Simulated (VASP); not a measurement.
Write an ASE script for VASP 6.6.1 that does the following.

| Item | Value |
| --- | --- |
| Task | single point |
| Functional | LDA |
| Potentials or basis | VASP PAW LDA potentials, release 64 (Te, Cd, Ga_d, Cu) |
| Cutoff | 520 eV |
| k mesh | 6 × 6 × 6 |
| Occupations | gaussian, width 0.02 eV |
| Spin | no spin polarisation |
| Further INCAR settings | ALGO = Fast; EDIFF = 1.00e-06 |

Cd2GaCuTe4:

```xyz
8
Lattice="-3.1694 3.1694 6.3563 3.1694 -3.1694 6.3563 3.1694 3.1694 -6.3563" Properties=species:S:1:pos:R:3 pbc="T T T"
Te   -1.6064    1.6064    7.7767
Te    1.6064   -1.6064    7.7767
Te    1.5630    1.5630   -1.4203
Te    1.6064    1.6064    4.9360
Cd    3.1694    0.0000    3.1782
Cd    0.0000    3.1694    3.1782
Ga    0.0000    0.0000    6.3563
Cu    0.0000    0.0000    0.0000
```

The cell comes from a database or a generator and needn't be the stable form of this composition.

These files were run (other wordings do the same):

run.py

```python
from ase.calculators.vasp import Vasp
from ase.dft.bandgap import bandgap
from ase.spacegroup import crystal

atoms = crystal(
    ['Te', 'Cd', 'Ga', 'Cu'],
    basis=[[0.2465805, 0.7534195, 0.1117275], [0.5, 0.0, 0.25], [0.5, 0.5, 0.0], [0.0, 0.0, 0.0]],
    spacegroup=121,
    setting=1,
    cellpar=[6.338864, 6.338864, 12.71261, 90.0, 90.0, 90.0],
    primitive_cell=True,
)
calc = Vasp(
    directory='calc',
    xc='lda',
    pp='LDA',
    setups='recommended',
    prec='Accurate',
    encut=520,
    ediff=1e-06,
    ismear=0,
    sigma=0.02,
    lreal=False,
    lasph=True,
    nelm=100,
    algo='Fast',
    isif=2,
    lwave=False,
    lcharg=True,
    lelf=True,
    lvhar=True,
    kpts=[6, 6, 6],
    gamma=True,
)
atoms.calc = calc

print('energy (eV):', atoms.get_potential_energy())
print('free energy (eV):', atoms.get_potential_energy(force_consistent=True))
print('forces (eV/A):')
print(atoms.get_forces())
print('stress (eV/A^3, Voigt):', atoms.get_stress())
print('Fermi level (eV):', calc.get_fermi_level())
gap, top, bottom = bandgap(calc)
print('band gap (eV):', gap, 'from (spin, k, band)', top, 'to', bottom)
```

Potentials or basis: VASP PAW LDA potentials, release 64 (Te, Cd, Ga_d, Cu).

Run with:

```sh
$ python run.py
```

Results of the run:

```json
{
  "Pressure": "-3.5 GPa",
  "Largest force": "0.160 eV/Å",
  "Band gap on the k mesh": "0.15 eV, direct"
}
```

Caveat: spin-orbit coupling is left out, which moves the levels of the heavy elements.

It took 24 min on 1 thread of Intel(R) Xeon(R) Platinum 8259CL CPU @ 2.50GHz (Skylake/Cascade Lake), on a shared host, peak memory 0.61 GiB.
